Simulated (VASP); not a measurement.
Write the native input for VASP 6.6.1 that does the following.

* Task: single point
* Functional: PBEsol
* Potentials or basis: VASP PAW PBE potentials, release 64 (Er, Li_sv, S)
* Cutoff: 520 eV
* k mesh: 5 × 5 × 4
* Occupations: gaussian, width 0.05 eV
* Spin: collinear spin, ferromagnetic start
* Starting moments: [3.0, 0.0, 0.0, 0.0] μB
* Hubbard terms: Er f U = 8 eV
* Further INCAR settings: ALGO = Normal; EDIFF = 1e-07

The structure of LiErS2 lies in POSCAR:

```
LiErS2
1.0
    3.8826357600      0.0000000000      0.0000000000
    0.0000000000      3.8826357600      0.0000000000
    0.0000000000      0.0000000000      5.2773490300
Er Li S
1 1 2
Direct
    0.5000000000      0.5000000000      0.5000000000
    0.0000000000      0.0000000000      0.0000000000
    0.0000000000      0.0000000000      0.5000000000
    0.5000000000      0.5000000000      0.0000000000
```

The cell comes from a database or a generator and needn't be the stable form of this composition.

The input as run:

INCAR

```
SYSTEM = LiErS2
ALGO     = Normal         ! electronic algorithm
EDIFF    = 1E-7           ! SCF threshold, eV
ENCUT    = 520            ! plane-wave cutoff, eV
GGA      = PS             ! functional
ISIF     = 2              ! what is computed and relaxed
ISMEAR   = 0              ! smearing method
ISPIN    = 2              ! spin polarisation
LASPH    = .TRUE.         ! aspherical terms in the spheres
LCHARG   = .TRUE.         ! write CHGCAR
LDAU     = .TRUE.         ! DFT+U
LDAUJ    = 0 0 0        
LDAUL    = 3 -1 -1        ! shell
LDAUPRINT= 1            
LDAUTYPE = 2            
LDAUU    = 8 0 0          ! U, eV
LELF     = .TRUE.         ! ELF
LMAXMIX  = 6              ! l up to which the mixer works
LORBIT   = 11             ! projections on sites
LREAL    = .FALSE.        ! projectors in reciprocal space
LVHAR    = .TRUE.       
LWAVE    = .FALSE.        ! write WAVECAR
MAGMOM   = 3 0 0 0        ! initial moments
NELM     = 150            ! most SCF steps
PREC     = Accurate       ! precision mode
SIGMA    = 0.05           ! smearing width, eV
```

KPOINTS

```
k-points
0
G
  5 5 4
  0 0 0
```

Potentials or basis: VASP PAW PBE potentials, release 64 (Er, Li_sv, S).

Launch:

```sh
$ cat potpaw_PBE.64/Er/POTCAR potpaw_PBE.64/Li_sv/POTCAR potpaw_PBE.64/S/POTCAR > POTCAR
$ mpirun -np 1 vasp_std > vasp.out
```

It gave:

| Property | Result |
| --- | --- |
| Band gap on the k mesh | 0.37 eV, indirect (least direct gap 0.44 eV) |
| Net moment | 3.00 μB per cell |
| Site moments | Er +2.96; Li -0.00; S -0.01, +0.00 μB |
| Valence electrons inside the program's atomic spheres | Er 19.38; Li 2.05; S 3.77, 3.75 |

Caveat: the magnetic or orbital state may not be the lowest; spin-orbit coupling is left out, which moves the levels of the heavy elements; an odd mesh through Γ misses points on the zone boundary, where band edges often lie.

Run time: 7 min on 1 thread of AMD EPYC 7R13 Processor (Zen 3), with other jobs on the host, peak memory 0.2 GiB.
